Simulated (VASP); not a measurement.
# ScIn in VASP: a series of runs

Aim: see how the results for ScIn move with the level of theory and the settings. Levels: revPBE, PW91. Tasks: work function.

Program: VASP 6.6.1. These are calculated values, not measurements. Logs are shortened: lines on timing, memory, paths and dates and some standing lists are left out, and cuts for length are marked.

## 1. The structure

The cell holds a slab with vacuum, 6 atoms: a = 3.195 Å, b = 3.195 Å, c = 25.949 Å, α = 90.00°, β = 90.00°, γ = 90.00°.

## 2. Work function, revPBE

Input file INCAR:

```
ALGO = Normal ; DIPOL = 0.5 0.5 0.500
EDIFF = 1E-7 ; ENCUT = 520
GGA = RE ; IDIPOL = 3
ISIF = 2 ; ISMEAR = -1
LASPH = True ; LCHARG = True
LDIPOL = True ; LELF = True
LREAL = False ; LVACPOTAV = True
LVHAR = True ; LWAVE = False
NELM = 80 ; PREC = Accurate
SIGMA = 0.05
```

Input file KPOINTS:

```
k-points
0
Gamma
  6 6 1
```

Input file POSCAR:

```
ScIn
1.0
    3.1949435800      0.0000000000      0.0000000000
    0.0000000000      3.1949435800      0.0000000000
    0.0000000000      0.0000000000     25.9493383500
In Sc
3 3
Direct
    0.5000000000      0.5000000000      0.2890247103
    0.5000000000      0.5000000000      0.4578049421
    0.5000000000      0.5000000000      0.6265851738
    0.0000000000      0.0000000000      0.3734148262
    0.0000000000      0.0000000000      0.5421950579
    0.0000000000      0.0000000000      0.7109752897
```

Potentials or basis: VASP PAW PBE potentials, release 64 (In_d, Sc_sv).

Run with:

```sh
$ cat potpaw_PBE.64/In_d/POTCAR potpaw_PBE.64/Sc_sv/POTCAR > POTCAR
$ mpirun -np 1 vasp_std > vasp.out
```

OUTCAR:

```text
EDIFF = 1E-7
   ENCUT = 520
   GGA = RE
   ISIF = 2
   ISMEAR = -1
   LASPH = True
   LREAL = False
   NELM = 80
   PREC = Accurate

 ion  position               nearest neighbor table
   1  0.500  0.500  0.289-   4 3.15   4 3.15   4 3.15   4 3.15
   2  0.500  0.500  0.458-   5 3.15   5 3.15   5 3.15   5 3.15   4 3.15   4 3.15   4 3.15   4 3.15

   3  0.500  0.500  0.627-   5 3.15   6 3.15   5 3.15   6 3.15   5 3.15   6 3.15   5 3.15   6 3.15

   4  0.000  0.000  0.373-   1 3.15   2 3.15   1 3.15   2 3.15   1 3.15   2 3.15   1 3.15   2 3.15

   5  0.000  0.000  0.542-   2 3.15   2 3.15   2 3.15   2 3.15   3 3.15   3 3.15   3 3.15   3 3.15

   6  0.000  0.000  0.711-   3 3.15   3 3.15   3 3.15   3 3.15

  LATTYP: Found a simple tetragonal cell.
 ALAT       =     3.1949435800
 C/A-ratio  =     8.1220020636

  Lattice vectors:

 A1 = (   3.1949435800,   0.0000000000,   0.0000000000)
 A2 = (   0.0000000000,   3.1949435800,   0.0000000000)
 A3 = (   0.0000000000,   0.0000000000,  25.9493383500)

Analysis of symmetry for initial positions (statically):
=====================================================================
 Subroutine PRICEL returns:
 Original cell was already a primitive cell.

 Routine SETGRP: Setting up the symmetry group for a
 simple tetragonal supercell.

 Subroutine GETGRP returns: Found  8 space group operations
 (whereof  8 operations were pure point group operations)
 out of a pool of 16 trial point group operations.

The static configuration has the point symmetry C_4v.

Analysis of symmetry for dynamics (positions and initial velocities):
=====================================================================
 Subroutine PRICEL returns:
 Original cell was already a primitive cell.

 Routine SETGRP: Setting up the symmetry group for a
 simple tetragonal supercell.

 Subroutine GETGRP returns: Found  8 space group operations
 (whereof  8 operations were pure point group operations)
 out of a pool of 16 trial point group operations.

The dynamic configuration has the point symmetry C_4v.

 Subroutine INISYM returns: Found  8 space group operations
 (whereof  8 operations are pure point group operations),
 and found     1 'primitive' translations

----------------------------------------------------------------------------------------

                                     Primitive cell

  volume of cell :     264.8821

  direct lattice vectors                    reciprocal lattice vectors
     3.194943580  0.000000000  0.000000000     0.312994573  0.000000000  0.000000000
[... 88 lines left out ...]
   TEBEG  =    0.0;   TEEND  =   0.0 temperature during run
   PSTRESS=    0.0 pullay stress
   NELECT =      72.0000    total number of electrons
   NUPDOWN=      -1.0000    fix difference up-down
   EMIN   =  10.00;   EMAX   =-10.00  energy-range for DOS
   EFERMI =   0.00;   METHOD = LEGACY
   ISMEAR =    -1;   SIGMA  =   0.05  broadening in eV -4-tet -1-fermi 0-gaus
   EFERMI_NEDOS =   21; number of points for ismear=-14 and -15
   IALGO  =     38    algorithm
   IMIX   =      4    mixing-type and parameters
     AMIX     =   0.40;   BMIX     =  1.00
     AMIX_MAG =   1.60;   BMIX_MAG =  1.00
  volume/ion in A,a.u.               =      44.15       297.92
  Fermi-wavevector in a.u.,A,eV,Ry     =   1.060477  2.004012 15.301281  1.124612
  Thomas-Fermi vector in A             =   2.195860
   LORBIT       =      0    0 simple, 1 ext, 2 COOP (PROOUT), +10 PAW based schemes
   GGA     = RE    functional components
   LHFCALC =     F    Hartree Fock is set to
   AEXX    =    0.0000 exact exchange contribution
   IVDW    =     0    specifies the selected vdW correction
   LEPSILON=     F    determine dielectric tensor
   LRPA    =     F    only Hartree local field effects (RPA)
 non-spin polarized calculation
  energy-cutoff  :      520.00
  volume of cell :      264.88
 maximum number of plane-waves:      7216
 NGX is ok and might be reduce to    24
   NGX = 11   NGY = 11   NGZ = 97

 dipolmoment           0.000000      0.000000      0.087962 electrons x Angstroem

 number of electron      72.0000027 magnetization

 dipolmoment           0.000000      0.000000     -0.017256 electrons x Angstroem

 Free energy of the ion-electron system (eV)
  ---------------------------------------------------
  ext. energy  EPLUGINS =         0.00000000
  ---------------------------------------------------
  free energy    TOTEN  =       -25.52544906 eV

  energy without entropy =      -25.45107998  energy(sigma->0) =      -25.48826452

 E-fermi :   1.7308     XC(G=0):  -6.1337

 val. band max:        1.7253106965   @ k =   0.3333   0.3333   0.0000
 cond. band min:       1.7315191622   @ k =   0.5000   0.1667   0.0000
 fundamental gap:      0.0062084658
 Fermi energy:         1.7307983668

 k-point     1 :       0.0000    0.0000    0.0000
  band No.  band energies     occupation
      1     -48.4816      2.00000
      2     -48.1616      2.00000
      3     -48.1151      2.00000
      4     -27.1842      2.00000
      5     -26.8717      2.00000
      6     -26.8717      2.00000
[... 449 lines left out ...]
     42       3.0831      0.00000
     43       3.7266      0.00000

------------------------ aborting loop because EDIFF is reached ----------------------------------------

  FORCE on cell =-STRESS in cart. coord.  units (eV):
  Direction    XX          YY          ZZ          XY          YZ          ZX
  --------------------------------------------------------------------------------------
  -------------------------------------------------------------------------------------
  Total        1.1863902      1.1863902      0.5746238      0.0000000      0.0000000     -0.0000000
  in kB        7.1760498      7.1760498      3.4756937      0.0000000      0.0000000     -0.0000000
  external PRESSURE =       5.9425978 kB  Pullay stress =       0.0000000 kB

 VOLUME and BASIS-vectors are now :
 -----------------------------------------------------------------------------
  energy-cutoff  :      520.00
  volume of cell :      264.88
      direct lattice vectors                 reciprocal lattice vectors
     3.194943580  0.000000000  0.000000000     0.312994573  0.000000000  0.000000000
     0.000000000  3.194943580  0.000000000     0.000000000  0.312994573  0.000000000
     0.000000000  0.000000000 25.949338350     0.000000000  0.000000000  0.038536628

 POSITION                                       TOTAL-FORCE (eV/Angst)
 -----------------------------------------------------------------------------------
      1.59747      1.59747      7.50000         0.000000      0.000000      0.131646
      1.59747      1.59747     11.87974        -0.000000      0.000000      0.060865
      1.59747      1.59747     16.25947         0.000000      0.000000      0.093038
      0.00000      0.00000      9.68987        -0.000000     -0.000000     -0.316922
      0.00000      0.00000     14.06960        -0.000000      0.000000      0.021237
      0.00000      0.00000     18.44934        -0.000000      0.000000      0.010135
 -----------------------------------------------------------------------------------
    total drift:                                0.000000     -0.000000      0.000455

  FREE ENERGIE OF THE ION-ELECTRON SYSTEM (eV)
  ---------------------------------------------------
  free  energy   TOTEN  =       -25.5254490590 eV

  energy  without entropy=      -25.4510799762  energy(sigma->0) =      -25.48826452

 vacuum level on the upper side and lower side of the slab         5.394         5.701
```

stdout:

```text
POSCAR found type information on POSCAR InSc
 POSCAR found :  2 types and       6 ions
 scaLAPACK will be used
 -----------------------------------------------------------------------------
[... 23 lines left out ...]
|     Did not find any points to average over, which means that no vacuum     |
|     field-free region was found. Please increase the size of  your cell     |
|     in the dimension of the dipole correction to obtain accurate            |
|     workfunction values.                                                    |
|                                                                             |
 -----------------------------------------------------------------------------
```

It took 7.7 min on 1 thread of Intel Xeon Platinum 8175M at 2.50GHz (Skylake/Cascade Lake), shared host; peak memory 0.37 GiB.

Results:

| Item | Value |
| --- | --- |
| Free energy | -25.5254 eV |
| Largest force | 0.317 eV/Å |
| Band gap on the k mesh | none (metal or under the smearing width) |
| Work function of the upper face | 3.66 eV |
| Work function of the lower face | 3.97 eV |

Forces in eV/Å, atoms in the order of the input:
```
In   0.000  0.000  0.132
In   0.000  0.000  0.061
In   0.000  0.000  0.093
Sc   0.000  0.000 -0.317
Sc   0.000  0.000  0.021
Sc   0.000  0.000  0.010
```

Caveat: the PAW data sets were made with another functional, which shifts forces and pressure a little.

## 3. Work function, PW91

Changes to INCAR since step 2:

```diff
@@ -2,3 +2,3 @@
 EDIFF = 1E-7 ; ENCUT = 520
-GGA = RE ; IDIPOL = 3
+GGA = 91 ; IDIPOL = 3
 ISIF = 2 ; ISMEAR = -1
```

KPOINTS is that of step 2.

POSCAR is that of step 2.

Potentials or basis: VASP PAW PBE potentials, release 64 (In_d, Sc_sv).

Run with:

```sh
$ cat potpaw_PBE.64/In_d/POTCAR potpaw_PBE.64/Sc_sv/POTCAR > POTCAR
$ mpirun -np 1 vasp_std > vasp.out
```

OUTCAR:

```text
EDIFF = 1E-7
   ENCUT = 520
   GGA = 91
   ISIF = 2
   ISMEAR = -1
   LASPH = True
   LREAL = False
   NELM = 80
   PREC = Accurate

 ion  position               nearest neighbor table
   1  0.500  0.500  0.289-   4 3.15   4 3.15   4 3.15   4 3.15
   2  0.500  0.500  0.458-   5 3.15   5 3.15   5 3.15   5 3.15   4 3.15   4 3.15   4 3.15   4 3.15

   3  0.500  0.500  0.627-   5 3.15   6 3.15   5 3.15   6 3.15   5 3.15   6 3.15   5 3.15   6 3.15

   4  0.000  0.000  0.373-   1 3.15   2 3.15   1 3.15   2 3.15   1 3.15   2 3.15   1 3.15   2 3.15

   5  0.000  0.000  0.542-   2 3.15   2 3.15   2 3.15   2 3.15   3 3.15   3 3.15   3 3.15   3 3.15

   6  0.000  0.000  0.711-   3 3.15   3 3.15   3 3.15   3 3.15

  LATTYP: Found a simple tetragonal cell.
 ALAT       =     3.1949435800
 C/A-ratio  =     8.1220020636

  Lattice vectors:

 A1 = (   3.1949435800,   0.0000000000,   0.0000000000)
 A2 = (   0.0000000000,   3.1949435800,   0.0000000000)
 A3 = (   0.0000000000,   0.0000000000,  25.9493383500)

Analysis of symmetry for initial positions (statically):
=====================================================================
 Subroutine PRICEL returns:
 Original cell was already a primitive cell.

 Routine SETGRP: Setting up the symmetry group for a
 simple tetragonal supercell.

 Subroutine GETGRP returns: Found  8 space group operations
 (whereof  8 operations were pure point group operations)
 out of a pool of 16 trial point group operations.

The static configuration has the point symmetry C_4v.

Analysis of symmetry for dynamics (positions and initial velocities):
=====================================================================
 Subroutine PRICEL returns:
 Original cell was already a primitive cell.

 Routine SETGRP: Setting up the symmetry group for a
 simple tetragonal supercell.

 Subroutine GETGRP returns: Found  8 space group operations
 (whereof  8 operations were pure point group operations)
 out of a pool of 16 trial point group operations.

The dynamic configuration has the point symmetry C_4v.

 Subroutine INISYM returns: Found  8 space group operations
[... 119 lines left out ...]
   LEPSILON=     F    determine dielectric tensor
   LRPA    =     F    only Hartree local field effects (RPA)
 non-spin polarized calculation
  energy-cutoff  :      520.00
  volume of cell :      264.88
 maximum number of plane-waves:      7216
 NGX is ok and might be reduce to    24
   NGX = 11   NGY = 11   NGZ = 97

 dipolmoment           0.000000      0.000000      0.082992 electrons x Angstroem

 number of electron      72.0000027 magnetization

 dipolmoment           0.000000      0.000000     -0.021251 electrons x Angstroem

 Free energy of the ion-electron system (eV)
  ---------------------------------------------------
  ext. energy  EPLUGINS =         0.00000000
  ---------------------------------------------------
  free energy    TOTEN  =       -27.28055414 eV

  energy without entropy =      -27.20609248  energy(sigma->0) =      -27.24332331

 E-fermi :   1.5875     XC(G=0):  -6.1937

 val. band max:        1.5566706470   @ k =   0.5000   0.0000   0.0000
 cond. band min:       1.5892877394   @ k =   0.3333   0.3333   0.0000
 fundamental gap:      0.0326170924
 Fermi energy:         1.5875463372

 k-point     1 :       0.0000    0.0000    0.0000
  band No.  band energies     occupation
      1     -48.3802      2.00000
      2     -48.0721      2.00000
      3     -48.0265      2.00000
      4     -27.2310      2.00000
      5     -26.9135      2.00000
      6     -26.9135      2.00000
[... 449 lines left out ...]
     42       2.9419      0.00000
     43       3.5864      0.00000

------------------------ aborting loop because EDIFF is reached ----------------------------------------

  FORCE on cell =-STRESS in cart. coord.  units (eV):
  Direction    XX          YY          ZZ          XY          YZ          ZX
  --------------------------------------------------------------------------------------
  -------------------------------------------------------------------------------------
  Total       -0.3863013     -0.3863013     -0.8212196      0.0000000      0.0000000      0.0000000
  in kB       -2.3365982     -2.3365982     -4.9672635      0.0000000      0.0000000      0.0000000
  external PRESSURE =      -3.2134867 kB  Pullay stress =       0.0000000 kB

 VOLUME and BASIS-vectors are now :
 -----------------------------------------------------------------------------
  energy-cutoff  :      520.00
  volume of cell :      264.88
      direct lattice vectors                 reciprocal lattice vectors
     3.194943580  0.000000000  0.000000000     0.312994573  0.000000000  0.000000000
     0.000000000  3.194943580  0.000000000     0.000000000  0.312994573  0.000000000
     0.000000000  0.000000000 25.949338350     0.000000000  0.000000000  0.038536628

 POSITION                                       TOTAL-FORCE (eV/Angst)
 -----------------------------------------------------------------------------------
      1.59747      1.59747      7.50000        -0.000000     -0.000000      0.250435
      1.59747      1.59747     11.87974        -0.000000     -0.000000      0.057860
      1.59747      1.59747     16.25947         0.000000     -0.000000      0.093051
      0.00000      0.00000      9.68987        -0.000000     -0.000000     -0.305014
      0.00000      0.00000     14.06960        -0.000000      0.000000      0.024498
      0.00000      0.00000     18.44934        -0.000000     -0.000000     -0.120831
 -----------------------------------------------------------------------------------
    total drift:                                0.000000     -0.000000      0.000884

  FREE ENERGIE OF THE ION-ELECTRON SYSTEM (eV)
  ---------------------------------------------------
  free  energy   TOTEN  =       -27.2805541449 eV

  energy  without entropy=      -27.2060924785  energy(sigma->0) =      -27.24332331

 vacuum level on the upper side and lower side of the slab         5.362         5.740
```

OSZICAR:

```text
N       E                     dE             d eps       ncg     rms          rms(c)
DAV:   1     0.120878584695E+04    0.12088E+04   -0.33267E+04   908   0.178E+03
DAV:   2     0.111071377602E+03   -0.10977E+04   -0.10876E+04  1092   0.661E+02
DAV:   3    -0.221861663886E+02   -0.13326E+03   -0.13136E+03  1162   0.307E+02
DAV:   4    -0.307640586129E+02   -0.85779E+01   -0.85056E+01  1264   0.785E+01
[... 24 lines left out ...]
DAV:  29    -0.272805441289E+02   -0.19256E-04   -0.28167E-06   712   0.458E-03    0.107E-02
DAV:  30    -0.272805521105E+02   -0.79816E-05   -0.80205E-07   712   0.340E-03    0.110E-02
DAV:  31    -0.272805534938E+02   -0.13833E-05   -0.12249E-07   672   0.264E-03    0.112E-02
DAV:  32    -0.272805540544E+02   -0.56057E-06   -0.96414E-08   624   0.153E-03    0.114E-02
DAV:  33    -0.272805541449E+02   -0.90509E-07   -0.34142E-08   600   0.103E-03
   1 F= -.27280554E+02 E0= -.27243323E+02  d E =-.744617E-01
```

stdout:

```text
POSCAR found type information on POSCAR InSc
 POSCAR found :  2 types and       6 ions
 scaLAPACK will be used
 -----------------------------------------------------------------------------
[... 24 lines left out ...]
|     Did not find any points to average over, which means that no vacuum     |
|     field-free region was found. Please increase the size of  your cell     |
|     in the dimension of the dipole correction to obtain accurate            |
|     workfunction values.                                                    |
|                                                                             |
 -----------------------------------------------------------------------------
```

Wall time 4.4 min (1 thread of Intel Xeon Platinum 8175M at 2.50GHz (Skylake/Cascade Lake), shared host); peak memory 0.36 GiB.

What came out:

```
Free energy                     : -27.2806 eV
Largest force                   : 0.305 eV/Å
Band gap on the k mesh          : none (metal or under the smearing width)
Work function of the upper face : 3.77 eV
Work function of the lower face : 4.15 eV
```

Forces in eV/Å, atoms in the order of the input:
```
In   0.000  0.000  0.250
In   0.000  0.000  0.058
In   0.000  0.000  0.093
Sc   0.000  0.000 -0.305
Sc   0.000  0.000  0.024
Sc   0.000  0.000 -0.121
```

Caveat: the PAW data sets were made with another functional, which shifts forces and pressure a little.
